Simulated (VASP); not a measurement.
## ZrSeBr: energy above the fitted minimum against volume, fitted and tested on a withheld row

System: ZrSeBr, 1 Zr, 1 Se and 1 Br in the cell, space group P-6m2. From the study “ZrSeBr: structure and properties in VASP”.

Method: Birch-Murnaghan fit, BLYP; plane waves and PAW; invented cell (VASP 6.6.1). Spin-orbit coupling is left out; it would split some degenerate bands. The k-sampling is coarse for a metal, so the Fermi level, pressures and the shape of the cell carry errors. With an odd electron count and no spin the cell is a metal by construction. All values are for a static lattice at zero temperature.

Computed values, one withheld:

| volume (Å³/atom) | energy above the fitted minimum (eV/atom) |
| --- | --- |
| 22.458 | ? |
| 22.936 | 0.00835 |
| 23.414 | 0.00226 |
| 23.892 | 0.00000 |
| 24.369 | 0.00126 |
| 24.847 | 0.00562 |
| 25.325 | 0.01267 |

**Question.** Choose a law, fit it, and give the withheld energy above the fitted minimum (volume = 22.458 Å³/atom).

**Law.** Energy against volume follows the Birch–Murnaghan form, which is a polynomial in the Eulerian strain: third order, a cubic in t = (V/23.892)^(−2/3) − 1. In symbols, E = c0 + c1 t + c2 t² + c3 t³, with energy above the fitted minimum in eV/atom.

**Fit.** Least squares on 6 rows gives c0 = 2.0413e-5, c1 = 0.0310177, c2 = 9.7028 and c3 = 4.29789.

```csv
volume (Å³/atom),t,computed,fit,computed − fit
22.936,0.027598,0.00835,0.008357,-0.000007
23.414,0.013564,0.00226,0.002237,0.000023
23.892,0,0.00000,0.000020,-0.000020
24.369,-0.013092,0.00126,0.001268,-0.000008
24.847,-0.02579,0.00562,0.005601,0.000019
25.325,-0.038088,0.01267,0.012677,-0.000007
```

The slope vanishes at t = -0.0016, so the minimum lies at V = 23.892 × (1 + t)^(−3/2) = 23.95 Å³/atom. There B = V d²E/dV² = (4/9)(1 + t)² (d²E/dt²) / V = 57.4 GPa.

**Prediction.** At volume = 22.458 Å³/atom, t = 0.042128, so the law predicts 0.018868 eV/atom. The computed value is 0.01877 eV/atom, 0.000098 below the prediction. The row lies beyond the fitted rows, so this is an extrapolation. The miss is 6.3 times the rms residual of the fit, 0.000016.

Wall times in the study that this comes from, which may hold more runs than are used here (VASP, BLYP, ZrSeBr, 3 atoms, cutoff 400 eV), all on 1 MPI rank of Intel Xeon 6975P-C (Granite Rapids), shared host:

| run | k-mesh | runs | wall time |
| --- | --- | --- | --- |
| cell relaxation | 4×4×4 | 1 | 45 s |
| cell relaxation | 5×5×7 | 2 | 15 to 48 s each |
| SCF | 5×5×7 | 7 | 11 to 16 s each |
| SCF and bands | 5×5×7 | 1 | 60 s |
| SCF and DOS | 8×8×10 | 1 | 48 s |
| DFPT phonons | 9×9×12 | 1 | 18 min |

[Lines on the potential files, build, host, timing and source positions are cut from VASP's logs without a mark.]

[Logs are printed without paths, hosts, clocks, repeated set-up lines and the standing remarks that a program may print on its own settings, such as how far it seeks lower states.]

[Hosts, paths, dates, database ids (printed as entryN), source tags and the programs' standing remarks are cut or masked in the printed files.]

[A measured line is paired with the nearest computed mode of its activity, which favours agreement.]

[In band tables of VASP the shares of atoms and orbitals are scaled to a sum of 1 inside the atoms' spheres.]
